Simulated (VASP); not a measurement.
# Na2S: vacancies and antisites compared, part 10 of 14

Aim: formation energies of the vacancies and antisites of Na2S, in the two limits of its composition. The start is a cell from a database of measured crystal structures.

VASP 6.6.1, plane waves and PAW; the level of theory is named at each step.

So far. Step 12 (The defect cell, 35 atoms, spin collinear, charge 1): The 8 first neighbours (Na) lie 2.83 Å from the site in the perfect crystal and 3.04 Å on average after the relaxation (+7.3 %).

The database entry behind the starting cell differs from later determinations by our own check (about 0.15 % long), so it need not match the best structure at ambient conditions.

### Step 14. Relaxing the defect, 35 atoms, charge 2

This step: PBE; plane waves and PAW (S, Na) (VASP 6.6.1).

This cell carries charge +2, set by NELECT and balanced by a uniform background.

File INCAR:

```
SYSTEM = Na24S11
PREC = Normal
ENCUT = 300
EDIFF = 1E-05
NELM = 120
ISMEAR = 0
SIGMA = 0.05
LREAL = Auto
ALGO = Fast
GGA = PE
NELECT = 88
LORBIT = 11
LWAVE = True
LCHARG = .FALSE.
NCORE = 8
IBRION = 2
NSW = 50
ISIF = 2
EDIFFG = -0.03
POTIM = 0.4
MAXMIX = 40
ISYM = 0
```

File POSCAR:

```
Na24S11
1.0
    0.0000000000      6.5470000000      6.5470000000
    6.5470000000      0.0000000000      6.5470000000
    9.8205000000      9.8205000000      0.0000000000
S Na
11 24
Direct
    0.0000000000      0.0000000000      0.3333333300
    0.0000000000      0.0000000000      0.6666666700
    0.0000000000      0.5000000000      0.0000000000
    0.0000000000      0.5000000000      0.3333333300
    0.0000000000      0.5000000000      0.6666666700
    0.5000000000      0.0000000000      0.0000000000
    0.5000000000      0.0000000000      0.3333333300
    0.5000000000      0.0000000000      0.6666666700
    0.5000000000      0.5000000000      0.0000000000
    0.5000000000      0.5000000000      0.3333333300
    0.5000000000      0.5000000000      0.6666666700
    0.3750000000      0.3750000000      0.2500000000
    0.3750000000      0.3750000000      0.5833333300
    0.3750000000      0.3750000000      0.9166666700
    0.3750000000      0.8750000000      0.2500000000
    0.3750000000      0.8750000000      0.5833333300
    0.3842468000      0.8704952200      0.9139495900
    0.8750000000      0.3750000000      0.2500000000
    0.8750000000      0.3750000000      0.5833333300
    0.8719634200      0.3745034300      0.9178345300
    0.8726549400      0.8765260000      0.2509624000
    0.8750000000      0.8750000000      0.5833333300
    0.8756751300      0.8798174800      0.9087814900
    0.1282702800      0.1216886800      0.0857663100
    0.1250000000      0.1250000000      0.4166666700
    0.1298936100      0.1282022100      0.7440338600
    0.1245085200      0.6242242500      0.0849329800
    0.1250000000      0.6250000000      0.4166666700
    0.1250000000      0.6250000000      0.7500000000
    0.6252362100      0.1209326400      0.0866254700
    0.6250000000      0.1250000000      0.4166666700
    0.6250000000      0.1250000000      0.7500000000
    0.6250000000      0.6250000000      0.0833333300
    0.6250000000      0.6250000000      0.4166666700
    0.6250000000      0.6250000000      0.7500000000
```

File KPOINTS:

```
Automatic mesh
0
Gamma
2 2 1
0 0 0
```

The projector-augmented-wave data sets are S and Na (PBE family, release 64).

Launch:

```bash
> mpirun -np 8 vasp_std
```

Output:

```text
[... set-up lines as in an earlier step ...]
 entering main loop
       N       E                     dE             d eps       ncg     rms          rms(c)
DAV:   1     0.368939931765E+03    0.36894E+03   -0.20820E+04   496   0.680E+02
DAV:   2    -0.535579834750E+02   -0.42250E+03   -0.40617E+03   696   0.162E+02
DAV:   3    -0.123636047631E+03   -0.70078E+02   -0.69589E+02   624   0.674E+01
DAV:   4    -0.126585032842E+03   -0.29490E+01   -0.29433E+01   608   0.179E+01
DAV:   5    -0.126701701429E+03   -0.11667E+00   -0.11662E+00   608   0.328E+00BRMIX: very serious problems
 the old and the new charge density differ
 old charge density:    90.00000 new   87.99999
    0.127E+01
RMM:   6    -0.116730223318E+03    0.99715E+01   -0.17095E+01   496   0.876E+00    0.865E+00
RMM:   7    -0.115429686208E+03    0.13005E+01   -0.13624E+01   496   0.728E+00    0.716E+00
RMM:   8    -0.115954153783E+03   -0.52447E+00   -0.55865E+00   496   0.549E+00    0.502E+00
RMM:   9    -0.115103947982E+03    0.85021E+00   -0.99852E-01   496   0.255E+00    0.285E+00
[...]
RMM:  18    -0.115114647966E+03    0.90959E-04   -0.24186E-04   496   0.359E-02    0.162E-02
RMM:  19    -0.115114652065E+03   -0.40995E-05   -0.21110E-05   328   0.174E-02
   1 F= -.11511465E+03 E0= -.11510783E+03  d E =-.115115E+03
[... from here on, the cycles between the ionic steps are left out ...]
   2 F= -.11536374E+03 E0= -.11536104E+03  d E =-.249084E+00
   3 F= -.11594374E+03 E0= -.11594374E+03  d E =-.829086E+00
   4 F= -.11611541E+03 E0= -.11611541E+03  d E =-.100076E+01
   5 F= -.11621146E+03 E0= -.11621146E+03  d E =-.109681E+01
   6 F= -.11638962E+03 E0= -.11638962E+03  d E =-.178159E+00
   7 F= -.11651291E+03 E0= -.11651291E+03  d E =-.301447E+00
   8 F= -.11652120E+03 E0= -.11652120E+03  d E =-.309737E+00
   9 F= -.11656244E+03 E0= -.11656244E+03  d E =-.412468E-01
  10 F= -.11657408E+03 E0= -.11657408E+03  d E =-.528855E-01
  11 F= -.11658957E+03 E0= -.11658957E+03  d E =-.154914E-01
  12 F= -.11659372E+03 E0= -.11659372E+03  d E =-.196355E-01
  13 F= -.11659400E+03 E0= -.11659400E+03  d E =-.199227E-01
  14 F= -.11659594E+03 E0= -.11659594E+03  d E =-.193891E-02
 trial-energy change:   -0.001939  1 .order   -0.001978   -0.003282   -0.000673
 step:   5.6918(harm=  5.6918)  dis= 0.00828  next Energy=  -116.596069 (dE=-0.206E-02)
 reached required accuracy - stopping structural energy minimisation
 writing wavefunctions
```

Run time: 2.1 min. Hardware: 8 MPI ranks of AMD EPYC 7R43, shared host; peak memory 0.9 GiB; 17 min of CPU time.

Parts of OUTCAR (step 14):

```text
  Total       -6.0635139     -6.0800793     -6.3816881      0.2937286      0.0268163      0.0213752
  in kB      -11.5394919    -11.5710174    -12.1450101      0.5589958      0.0510341      0.0406793
  external PRESSURE =     -11.7518398 kB  Pullay stress =       0.0000000 kB

 POSITION                                       TOTAL-FORCE (eV/Angst)
 -----------------------------------------------------------------------------------
      9.81975      3.27443      6.54603         0.002896      0.004386     -0.005702
      6.54208      6.54468      0.00604        -0.001573     -0.002839      0.001649
     13.08959      9.82092      3.27638        -0.001539      0.001351     -0.000186
      6.54178      3.26687      3.28511        -0.000825     -0.000483      0.002432
      9.82274     13.09993      9.81015         0.001996     -0.000207      0.005927
     16.36339     13.09585      9.82262        -0.000568     -0.001914     -0.000316
      3.26799      6.54280      3.28302        -0.000104      0.001314     -0.000219
     13.09527      9.82650      9.81261         0.003033     -0.002464      0.001104
     13.09076     13.09648      6.54732        -0.000847     -0.002103      0.003047
      6.57668      6.57850      6.50928        -0.000189     -0.000514     -0.002265
      9.78627      9.78877      6.58757         0.000078      0.000560      0.001342
      4.99528      4.99602      4.90474         0.007885      0.009093     -0.011204
      8.19890      8.19976      4.95211         0.001996      0.004150     -0.003067
     11.35513     11.35987      5.00843         0.005216      0.005675     -0.001322
[...]
-----------------------------------------------------------------------------------
    total drift:                                0.002732      0.001946      0.003266

  FREE ENERGIE OF THE ION-ELECTRON SYSTEM (eV)
  ---------------------------------------------------
  free  energy   TOTEN  =      -116.5959430105 eV

  energy  without entropy=     -116.5959430105  energy(sigma->0) =     -116.59594301

[... 2 parts as in an earlier step ...]

[... 2 further parts left out ...]
[key lines of the parts left out:]
E-fermi :   0.6397
```

The run ended after 14 ionic steps, 1.481 eV below its first step, once the forces on the free atoms met EDIFFG = -0.03.

The 8 first neighbours (Na) lie 2.83 Å from the site in the perfect crystal and 3.26 Å on average after the relaxation (+14.9 %).

### Step 15. Partial density of one level, 35 atoms, charge 2, defect S vacancy

File INCAR:

```
SYSTEM = Na24S11
PREC = Normal
ENCUT = 300
EDIFF = 1E-05
NELM = 120
ISMEAR = 0
SIGMA = 0.05
LREAL = Auto
ALGO = Fast
GGA = PE
NELECT = 88
LWAVE = .FALSE.
LCHARG = .FALSE.
ISYM = 0
ISTART = 1
LPARD = .TRUE.
IBAND = 45
KPUSE = 1
LSEPB = .FALSE.
LSEPK = .FALSE.
NBANDS = 62
```

File POSCAR:

```
Na24S11
1.0
    0.0000000000      6.5470000000      6.5470000000
    6.5470000000      0.0000000000      6.5470000000
    9.8205000000      9.8205000000      0.0000000000
S Na
11 24
Direct
    0.0000538657      0.9997975545      0.3333916677
    0.0006600171      0.0002630454      0.6659903129
    0.0005889358      0.4998505156      0.9996504442
    0.0007787750      0.5009945246      0.3321387660
    0.9994912773      0.4989281772      0.6676093540
    0.5006171087      0.9997061836      0.9997771839
    0.5008270635      0.0006277746      0.3323538278
    0.4997589072      0.9990362198      0.6674381767
    0.5004616607      0.4995866432      0.9999451802
    0.4972576131      0.4969802685      0.3383692130
    0.5032894573      0.5029077798      0.6612423690
    0.3746357049      0.3745227817      0.2589764520
    0.3782633558      0.3781309382      0.5827884972
    0.3828599771      0.3821360238      0.9015104100
    0.3737303391      0.8618812415      0.2601614514
    0.3797217963      0.8710725173      0.5794569187
    0.4313696920      0.8571618515      0.9028815635
    0.8624085998      0.3735531141      0.2599167587
    0.8715557754      0.3794272725      0.5794313209
    0.8581700978      0.4293355278      0.9032593064
    0.8561820449      0.8564669457      0.2881977610
    0.8757763743      0.8752300444      0.5826919463
    0.8580907441      0.8575834249      0.9020203451
    0.1429951496      0.1421048519      0.0972501940
    0.1248865211      0.1249612700      0.4167657227
    0.1445591275      0.1436224556      0.7112312003
    0.1423945141      0.5704430051      0.0963934054
    0.1289809018      0.6204900628      0.4201537522
    0.1381883762      0.6261799879      0.7397144269
    0.5700224863      0.1419509910      0.0967331929
    0.6206922553      0.1288358571      0.4202598748
    0.6267164606      0.1379481258      0.7395263135
    0.6182159592      0.6175977635      0.0981837450
    0.6222123264      0.6218025151      0.4168576941
    0.6260356489      0.6252726540      0.7406178819
```

KPOINTS is that of step 14.

The run starts from files that an earlier step left in the folder.

Launch:

```bash
> mpirun -np 8 vasp_std
```

Output:

```text
[banner, memory and clock lines left out]
|                                                                             |
|           W    W    AA    RRRRR   N    N  II  N    N   GGGG   !!!           |
|           W    W   A  A   R    R  NN   N  II  NN   N  G    G  !!!           |
|           W    W  A    A  R    R  N N  N  II  N N  N  G       !!!           |
|           W WW W  AAAAAA  RRRRR   N  N N  II  N  N N  G  GGG   !            |
|           WW  WW  A    A  R   R   N   NN  II  N   NN  G    G                |
|           W    W  A    A  R    R  N    N  II  N    N   GGGG   !!!           |
|                                                                             |
|     The number of bands has been changed from the values supplied in        |
|     The orbitals not found in the WAVECAR file will be initialized with     |
|     random numbers, which is usually adequate. For correlated               |
|     calculations, however, you should redo the groundstate calculation.     |
|     I found NBANDS = 62. Now, NBANDS = 64.                                  |
|                                                                             |

 found WAVECAR, reading the header
  number of bands has changed, file:    62 present:    64
  trying to continue reading WAVECAR, but it might fail
 POSCAR, INCAR and KPOINTS ok, starting setup
 FFT: planning ... GRIDC
 FFT: planning ... GRID_SOFT
 FFT: planning ... GRID
 reading WAVECAR
 random initialization beyond band           62
 the WAVECAR file was read successfully
Calculating partial charge density.
NBMOD not found, set to   1
Use   1 KPOINTS:           1

[... 5 parts as in an earlier step ...]
```

Elapsed: 3.8 s, on 8 MPI ranks; 24 s of CPU time.

OUTCAR, selected parts (step 15):

```text
[... 2 parts as in an earlier step ...]
```

### Step 16. This defect's formation energies, 35 atoms, defect vacancy, element S

This step: point defect, PBE; plane waves and PAW (VASP 6.6.1).

This step runs nothing: it gathers the runs above.

This step gave:

| Property | Result |
| --- | --- |
| formation energy of the neutral defect | 4.065 eV |

Levels and occupations at the first k-point; a full level shows 1, which is two electrons in a run without spin and one in a spin channel. Single-particle levels, in eV, zero at the valence-band top of the host:

```csv
,conduction bottom,valence top
q = 0,2.46,0.00
q = +1,2.46,0.00
q = +2,2.46,0.00
```

```csv
,spin,occupation,energy (eV)
q = 0,,1,1.41
q = +1,up,1,1.10
q = +1,down,0.18,1.75
q = +2,,0,1.78
```

The formation energy is the energy of the relaxed defect cell less that of the perfect cell, with each removed atom booked to its reference and each added atom taken from it. For charge q, q times the Fermi level (the perfect cell's valence-band top plus E_F) and an image-charge term are added.

References, in eV an atom: Na -1.311 (crystal Im-3m) and S -4.111 (S8 molecule). They were run at the supercell's cutoff and functional, without U, and count both elements from their own phases.

By charge state:

```csv
charge,"formation energy, Fermi level at the valence-band top (eV)",of which image charge (eV),shift of the far core potentials (eV),moment (μB),largest move from the displaced start (Å)
0,4.065,0.000,-0.185,no spin,0.09
+1,2.356,0.222,-0.104,0.91,0.23
+2,1.358,0.886,0.002,no spin,0.42
```

The image-charge term is the point-charge Madelung energy over a dielectric constant of 6.86 (electrons and ions), scaled by 1 − (1 − 1/ε)/3. The potential shift aligns the single-particle levels and is not added to the energies; levels within 0.4 eV of an edge, or in cells whose shift exceeds 0.2 eV, are left out, since at this cell size they may be band states; some may be the defect's own. The shift reaches 0.19 eV here; since it is left out, levels between charges can be wrong by as much, and with them the order of the charges.

Levels between neighbouring charges run, above the valence-band top: (+1/0) at 1.71 eV and (+2/+1) at 1.00 eV. The gap of the perfect cell on its mesh is 2.46 eV; a level outside it means that one of its two charges is never the lower one for a Fermi level in the gap.

(Continued in part 11 of 14.)

[Lines on the potential files, build, host, timing and source positions are cut from VASP's logs without a mark.]

[Logs are printed without paths, hosts, clocks, repeated set-up lines and the standing remarks that a program may print on its own settings, such as how far it seeks lower states.]

[Hosts, paths, dates, database ids (printed as entryN), source tags and the programs' standing remarks are cut or masked in the printed files.]

[In band tables of VASP the shares of atoms and orbitals are scaled to a sum of 1 inside the atoms' spheres.]

[Runs that stopped without an error message from VASP are left out.]
